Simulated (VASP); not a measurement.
Here is a VASP 6.6.1 calculation.

The input INCAR:

```
PREC = Accurate
ENCUT = 520
EDIFF = 1E-7
ISMEAR = -1
SIGMA = 0.05
LREAL = False
LASPH = True
NELM = 100
ALGO = Normal
ISIF = 2
LWAVE = False
LCHARG = False
ISPIN = 2
MAGMOM = 0.6 2
LORBIT = 11
LMAXMIX = 4
GGA = PE
NBANDS = 20
```

File KPOINTS:

```
Automatic mesh
0
Gamma
  11 11 7
```

Contents of POSCAR:

```
CoIr
1.0
    2.6746398389      0.0000000000      0.0000000000
   -1.3373199195      2.3163060465      0.0000000000
    0.0000000000      0.0000000000      4.1025210000
Ir Co
1 1
Direct
    0.6623120000      0.3344260000      0.5083150000
    0.0128250000      0.0154180000      0.0053540000
```

Potentials or basis: VASP PAW PBE potentials, release 64 (Ir, Co).

Command:

```console
$ cat potpaw_PBE.64/Ir/POTCAR potpaw_PBE.64/Co/POTCAR > POTCAR
$ mpirun -np 1 vasp_std > vasp.out
```

(1) Estimate the site moments.

(2) Predict the net moment.

(3) What does it give for the pressure?

Results:

(1) Ir +0.26; Co +1.58 μB.

(2) 1.83 μB per cell.

(3) 5.7 GPa.

Time and hardware: the PBE single point behind this (2 atoms in its input) needed 3.2 min of wall time on one MPI rank of Intel Xeon 6975P-C (Granite Rapids). The host was shared, so the time is rough.
